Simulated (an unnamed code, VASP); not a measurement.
**Mg2Si: VASP beside the unnamed code**

Wanted: the spread between two codes on one cell, functional and k mesh. The cell is taken from a series of runs on this material, whose earlier steps may have relaxed, scaled, displaced or heated it; both programs get it as it stands.

Method: plane waves, with VASP 6.6.1 beside it; HF with an exact-exchange share of 1, in the unnamed code.

### Step 1. Set-up

It takes space group Fm-3m (No. 225, cubic). Conventional cell: a = 6.350 Å, b = 6.350 Å, c = 6.350 Å, α = 90.00°, β = 90.00°, γ = 90.00°. Mg has 4 Si at 2.75 Å nearest. Nearest to Si lie 8 Mg at 2.75 Å. Farther neighbours are not listed.

### Step 2. The unnamed code: single point, HF with an exact-exchange share of 1

The unnamed code runs on its PAW soft_1 files.

A single point takes one fixed geometry, so differences don't come from the geometry; what else differs is listed under the comparison.

Input file input.yaml:

```yaml
crystal:
  lattice:
    - [0.0, 3.175, 3.175]
    - [3.175, 0.0, 3.175]
    - [3.175, 3.175, 0.0]
  atoms:
    - { symbol: Mg, position: [0.25, 0.25, 0.25] }
    - { symbol: Mg, position: [0.75, 0.75, 0.75] }
    - { symbol: Si, position: [0.0, 0.0, 0.0] }
kpoints:
  mp_grid: { grid: [4, 4, 4] }
  band_path:
    path:
      - [0.0, 0.0, 0.0]
      - [0.5, 0.0, 0.5]
      - [0.625, 0.25, 0.625]
      - [0.375, 0.375, 0.75]
      - [0.5, 0.5, 0.5]
      - [0.5, 0.25, 0.75]
    npoints: 1
hamiltonian:
  xc: hf
  pseudopotentials: { kind: paw, paw: { folder: soft_1 } }
scf:
  occupations: { method: fixed }
  n_extra_bands: 5
output:
  eigenvalues: true
  write_density: true
  write_potential: true
  elf: true
  volumetric_format: npy
```

Command:

```sh
dft run input.yaml --threads 3 --pin off --max-ram 92160MiB --backend cuda --events-out ev --progress --plain --runs-dir out --devices 1 --max-vram 13GiB
```

Numbers of over 12 decimals in the logs are rounded to 6 here.

Log:

```text
scf.n_extra_bands = 5 over 12 filled bands (N_el = 24.0): the run solves 17 bands
GPUs: using 1 of 1 available (devices: 1).
Engine: dft, x86_64-unknown-linux-gnu
Pseudopotentials: kind: paw
Pseudopotential: Mg, paw, valence charge 10, recommended cutoff 420 eV (normal), soft_1/Mg.paw
Pseudopotential: Si, paw, valence charge 4, recommended cutoff 420 eV (normal), soft_1/Si.paw
Functional definition: HF
  exchange = exact_x
  correlation = 0
davidson cushion auto → on  (no smearing: the cushion is to keep the highest requested band from converging to the state above it; pin scf.eigensolver.cushion to override)
device memory: the entry about to start is reckoned to put 0.9 GiB on a device that reports 45.1 GiB free (of which the cap on the GPU budget leaves the run 13.0 GiB)
GPU FFT provider: cuFFT
GPU libraries: cuBLAS 13.8.2, cuFFT 12.4.0, cuSOLVER 12.3.4
Crystal: 3 atoms, lattice volume = 64.012 Å³
Basis set: ecut = 420 eV, 1243 PW (Γ)
Bands: 17, of which v1, the nominal top of the filled ones, is band 12 counted from 1 (11 counted from 0)
Symmetry: 48 space group operations
Space group: Fm-3m (ITA 225), of the structure as read, at distance tolerance 4.0e-5 Å
k-points: 8 of 64
Non-local potential: Mg, projectors of the file, l = 0: 3, l = 1: 2, l = 2: 1
Non-local potential: Si, projectors of the file, l = 0: 2, l = 1: 2, l = 2: 1
PAW form: soft (Blöchl's): semilocal exchange-correlation on the pseudo side does not see the compensation charge
PAW frozen core: Mg, regenerated for the run's functional, and the local potential with it (the file was generated under x = pbe(κ = 0.804, μ = 0.219515), c = pbe(β = 0.066725))
PAW frozen core: Si, regenerated for the run's functional, and the local potential with it (the file was generated under x = pbe(κ = 0.804, μ = 0.219515), c = pbe(β = 0.066725))
PAW one-centre angular grid: Mg, 110 points (default); XC on 64 Gauss nodes
PAW one-centre angular grid: Si, 110 points (default); XC on 64 Gauss nodes
Initial density: superposition of atomic densities (chi_scale 0.1, normalization cell, long waves kept (reshape's long-wave potential 0.00 eV rms))
Initial wavefunctions: pseudopotential atomic-orbital guess
GPU buffer pool allocated for 32768 grid points (all kernels)
GPU transforms: local potential and band sums: pruned to the plane-wave sphere, on 30×30×30
Functional: x = pbe(κ = 0.804, μ = 0.219515), c = none, warm-up for x = 0 pbe(κ = 0.804, μ = 0.219515) + 1 exact, c = none
SCF iter   1: F=—  HF=-4444.711099 eV  |F-HF|=—  |Δ(HF+E_count)|=         —  Δρ=3.21e-2  dr2=1.52e0  ethr=1.00e-1  ⟨swp⟩=6.8  Hψ=469  notcnv=0
preconditioner: auto → none  [insulator: Δε(μ)=0.968 eV  Ē_g=7.933 eV  n_scr=14 (ndim 8)  ℏωp=13.1 eV  f_vac=0.000]
iter 2 solved again at ethr=3.32e-4 eV; its pass at ethr=6.32e-3 eV (dr2=7.98e-2 eV) is discarded
SCF iter   2: F=—  HF=-4444.391323 eV  |F-HF|=—  |Δ(HF+E_count)|=   3.20e-1  Δρ=1.18e-2  dr2=7.93e-2  ethr=3.32e-4  ⟨swp⟩=3.6  Hψ=700  notcnv=0  defer=3
SCF iter   3: F=—  HF=-4444.416190 eV  |F-HF|=—  |Δ(HF+E_count)|=   2.49e-2  Δρ=5.73e-3  dr2=1.99e-2  ethr=3.30e-4  ⟨swp⟩=3.0  Hψ=334  notcnv=0
SCF iter   4: F=—  HF=-4444.428728 eV  |F-HF|=—  |Δ(HF+E_count)|=   1.25e-2  Δρ=3.11e-4  dr2=4.31e-5  ethr=8.28e-5  ⟨swp⟩=3.1  Hψ=377  notcnv=0
SCF iter   5: F=-4444.428800 eV  HF=-4444.428819 eV  |F-HF|=1.89e-5  |Δ(HF+E_count)|=   9.10e-5  Δρ=2.09e-4  dr2=1.12e-5  ethr=1.80e-7  ⟨swp⟩=4.5  Hψ=553  notcnv=0
SCF 1 stopped early in 5 iterations: F = -4444.428800 eV  dr2 = 1.12e-5
  greatest PAW one-centre occupation: 1.000 electrons in one spin orbital (limit 2), on the Mg atom at site 1 (counted from 0), in its partial waves of l = 1
device memory: the entry about to start is reckoned to put 1.6 GiB on a device that reports 45.2 GiB free (of which the cap on the GPU budget leaves the run 13.0 GiB)
GPU FFT provider: cuFFT
GPU libraries: cuBLAS 13.8.2, cuFFT 12.4.0, cuSOLVER 12.3.4
Initial density: handed on by an earlier stage of this run
Initial wavefunctions: those handed on with the density
GPU buffer pool allocated for 32768 grid points (all kernels)
GPU transforms: local potential and band sums: pruned to the plane-wave sphere, on 30×30×30
Functional: x = 0 pbe(κ = 0.804, μ = 0.219515) + 1 exact, c = none
Exchange kernel: α = 1.0000, full range, Wigner–Seitz truncation, v(0) = 8875.7741 eV·Å³, q-mesh 4×4×4, nearest image of the exchange supercell L = 17.96 Å, pair-density grid 18×18×18, without the augmentation charges, whose exchange is taken in its separable form by FFT convolution over the k-point mesh (sized by the pseudopotential files, 25×25×25 at the most), smooth part of the exact exchange by density-matrix convolution in up to 1.11 GiB of GPU memory as planned if the GPU has room (build and FFT work areas not counted)
Frozen-core exchange: fock
SCF iter   1: F=—  HF=-4451.206428 eV  |F-HF|=—  |Δ(HF+E_count)|=         —  Δρ=1.17e-2  dr2=3.91e-2  ethr=4.69e-7  ⟨swp⟩=7.5  Hψ=770  notcnv=0
preconditioner: auto → none  [insulator: Δε(μ)=4.601 eV  Ē_g=15.102 eV  n_scr=14 (ndim 8)  ℏωp=13.1 eV  f_vac=0.015]
SCF iter   2: F=—  HF=-4451.158505 eV  |F-HF|=—  |Δ(HF+E_count)|=   4.79e-2  Δρ=3.44e-3  dr2=7.85e-3  ethr=4.69e-7  ⟨swp⟩=4.2  Hψ=577  notcnv=0
SCF iter   3: F=—  HF=-4451.154058 eV  |F-HF|=—  |Δ(HF+E_count)|=   4.45e-3  Δρ=7.65e-4  dr2=5.59e-2  ethr=4.69e-7  ⟨swp⟩=4.0  Hψ=524  notcnv=0
SCF iter   4: F=—  HF=-4451.336968 eV  |F-HF|=—  |Δ(HF+E_count)|=   1.83e-1  Δρ=3.38e-3  dr2=1.26e-2  ethr=4.69e-7  ⟨swp⟩=4.9  Hψ=609  notcnv=0
SCF iter   5: F=—  HF=-4451.354412 eV  |F-HF|=—  |Δ(HF+E_count)|=   1.74e-2  Δρ=1.71e-3  dr2=3.18e-3  ethr=4.69e-7  ⟨swp⟩=4.8  Hψ=570  notcnv=0
SCF iter   6: F=-4451.355247 eV  HF=-4451.355563 eV  |F-HF|=3.16e-4  |Δ(HF+E_count)|=   1.15e-3  Δρ=5.03e-4  dr2=2.70e-4  ethr=4.69e-7  ⟨swp⟩=4.2  Hψ=497  notcnv=0
SCF 2 stopped early in 6 iterations: F = -4451.355247 eV  dr2 = 2.70e-4
hybrid outer 1: dexx = +3.005e-1 eV, tail = 1.39e-2 eV
GPU FFT provider: cuFFT
GPU libraries: cuBLAS 13.8.2, cuFFT 12.4.0, cuSOLVER 12.3.4
GPU buffer pool allocated for 32768 grid points (all kernels)
GPU transforms: local potential and band sums: pruned to the plane-wave sphere, on 30×30×30
Exchange kernel: α = 1.0000, full range, Wigner–Seitz truncation, v(0) = 8875.7741 eV·Å³, q-mesh 4×4×4, nearest image of the exchange supercell L = 17.96 Å, pair-density grid 18×18×18, without the augmentation charges, whose exchange is taken in its separable form by FFT convolution over the k-point mesh (sized by the pseudopotential files, 25×25×25 at the most), smooth part of the exact exchange by density-matrix convolution in up to 1.11 GiB of GPU memory as planned if the GPU has room (build and FFT work areas not counted)
Frozen-core exchange: fock
SCF iter   1: F=—  HF=-4451.348244 eV  |F-HF|=—  |Δ(HF+E_count)|=         —  Δρ=4.91e-4  dr2=1.45e-4  ethr=2.90e-4  ⟨swp⟩=2.0  Hψ=304  notcnv=0
preconditioner: auto → none  [insulator: Δε(μ)=5.025 eV  Ē_g=15.239 eV  n_scr=14 (ndim 8)  ℏωp=13.1 eV  f_vac=0.015]
SCF iter   2: F=—  HF=-4451.348451 eV  |F-HF|=—  |Δ(HF+E_count)|=   2.07e-4  Δρ=2.91e-4  dr2=6.26e-5  ethr=3.75e-7  ⟨swp⟩=4.0  Hψ=520  notcnv=0
SCF iter   3: F=—  HF=-4451.348436 eV  |F-HF|=—  |Δ(HF+E_count)|=   1.47e-5  Δρ=6.42e-5  dr2=5.24e-6  ethr=1.79e-7  ⟨swp⟩=3.5  Hψ=437  notcnv=0
iter 4 solved again at ethr=3.53e-10 eV; its pass at ethr=1.97e-8 eV (dr2=8.48e-8 eV) is discarded
SCF iter   4: F=-4451.348435 eV  HF=-4451.348435 eV  |F-HF|=1.48e-7  |Δ(HF+E_count)|=   1.56e-6  Δρ=1.51e-5  dr2=1.83e-7  ethr=3.53e-10  ⟨swp⟩=4.0  Hψ=778  notcnv=0
SCF 3 stopped early in 4 iterations: F = -4451.348435 eV  dr2 = 1.83e-7
hybrid outer 2: dexx = +3.038e-4 eV, tail = 9.58e-5 eV, Δε = 5.82e-2 eV (about 1.09e-2 eV left of the loop's levels)
GPU FFT provider: cuFFT
GPU libraries: cuBLAS 13.8.2, cuFFT 12.4.0, cuSOLVER 12.3.4
GPU buffer pool allocated for 32768 grid points (all kernels)
GPU transforms: local potential and band sums: pruned to the plane-wave sphere, on 30×30×30
Exchange kernel: α = 1.0000, full range, Wigner–Seitz truncation, v(0) = 8875.7741 eV·Å³, q-mesh 4×4×4, nearest image of the exchange supercell L = 17.96 Å, pair-density grid 18×18×18, without the augmentation charges, whose exchange is taken in its separable form by FFT convolution over the k-point mesh (sized by the pseudopotential files, 25×25×25 at the most), smooth part of the exact exchange by density-matrix convolution in up to 1.11 GiB of GPU memory as planned if the GPU has room (build and FFT work areas not counted)
Frozen-core exchange: fock
SCF iter   1: F=—  HF=-4451.348412 eV  |F-HF|=—  |Δ(HF+E_count)|=         —  Δρ=5.07e-5  dr2=6.95e-7  ethr=2.00e-6  ⟨swp⟩=2.2  Hψ=306  notcnv=0
preconditioner: auto → none  [insulator: Δε(μ)=5.022 eV  Ē_g=15.236 eV  n_scr=14 (ndim 8)  ℏωp=13.1 eV  f_vac=0.015]
SCF iter   2: F=—  HF=-4451.348413 eV  |F-HF|=—  |Δ(HF+E_count)|=   7.23e-7  Δρ=3.02e-5  dr2=2.20e-7  ethr=2.10e-9  ⟨swp⟩=4.2  Hψ=461  notcnv=0
SCF iter   3: F=-4451.348413 eV  HF=-4451.348413 eV  |F-HF|=8.09e-8  |Δ(HF+E_count)|=   2.47e-7  Δρ=1.09e-5  dr2=4.96e-8  ethr=7.97e-10  ⟨swp⟩=3.2  Hψ=432  notcnv=0
SCF 4 converged in 3 iterations: F = -4451.348413 eV  dr2 = 4.96e-8
hybrid outer 3: dexx = +1.495e-6 eV, tail = 3.99e-7 eV, Δε = 2.62e-3 eV (about 5.58e-4 eV left of the loop's levels)
the search or the solves at the SCF's close seem to have found levels that the self-consistency loop had missed (the run counts 1). By its estimate they hold under 1e-12 electrons; where the run keeps them, the occupations were computed again with them
device memory: the entry about to start is reckoned to put 0.3 GiB on a device that reports 47.8 GiB free (of which the cap on the GPU budget leaves the run 13.0 GiB)
NSCF: frozen V_eff on 6 k-points
hybrid SCF converged: 3 outer / 13 inner (+5 warm-up), last move |dexx| = 1.49e-6 eV, tail = 3.99e-7 eV
Stability not checked: this state was not tested for a lower state beside it, because the functional holds exact exchange (a hybrid, or Hartree-Fock), whose exchange loop this test does not read (fock_operator; see scf.lower_state_search)
Free energy (F): -4451.348413 eV
Frozen-core exchange: fock
Harris-Foulkes:  -4451.348413 eV  (|F-HF|=8.09e-8)
Internal energy: -4451.348413 eV  (E = F + TS)
E sigma→0 (E₀):  -4451.348413 eV
Fermi energy:    4.508881 eV
--- Per-component energies (eV) ---
  E_band       = -1001.462853
  E_kinetic    = 181.389304
  E_local      = -3569.245012  (includes V_loc(G=0)·N_el)
  E_nonlocal   = 392.461652
  E_hartree    = 1248.620241
  E_xc         = 0.000000
  E_vxc        = 0.000000  (∫ρ·V_xc dr)
  E_exx        = -473.105552  (= α·E_x^exact, valence–valence)
  E_paw        = -715.565097  (= ΣΔE_a)
  E_vpaw       = 442.898030  (= ΣTr[D̂ρ^β])
  E_aug_tail   = -0.000211  (compensation charges beyond the density's cutoff)
  E_ewald      = -1515.462388
  E_core_change = -0.441349  (= ΣΔE_core)
  E_smearing   = -0.000000  (= −TS)
  E_closure    = -0.000000  (closes the sum)
  Σ components = -4451.348413   (vs F -4451.348413, Δ=0.00e0)
--- Band table (eV; the first three rows and the last of 8) ---
  k-point 0: bands = [... 8 lower, -9.0900, 4.5089, 4.5089, 4.5089, 12.3370, 12.5565, 12.5565, 12.5565, ... 1 higher]
  k-point 1: bands = [... 8 lower, -8.2953, 0.7226, 3.9404, 3.9404, 11.8042, 13.1350, 13.1350, 15.5963, ... 1 higher]
  k-point 2: bands = [... 8 lower, -7.0001, -2.3255, 3.4975, 3.4975, 11.3565, 12.5147, 12.5147, 15.6918, ... 1 higher]
  k-point 7: bands = [... 8 lower, -6.1159, -0.5057, -0.5057, 0.9923, 12.4490, 14.0648, 14.0648, 14.4932, ... 1 higher]
```

Wall time 18 s (1 × NVIDIA H100 80GB HBM3 (shared by up to 6 runs) with 3 threads of AMD EPYC 7R13 (Zen 3), shared host); peak memory 1 GiB.

[end of part 1 of 2]

[Lines on the potential files, build, host, timing and source positions are cut from VASP's logs without a mark.]

[Logs are printed without paths, hosts, clocks, repeated set-up lines and the standing remarks that a program may print on its own settings, such as how far it seeks lower states.]

[Hosts, paths, dates, database ids (printed as entryN), source tags and the programs' standing remarks are cut or masked in the printed files.]

[VASP runs that did not converge can be left out without a line of their own.]
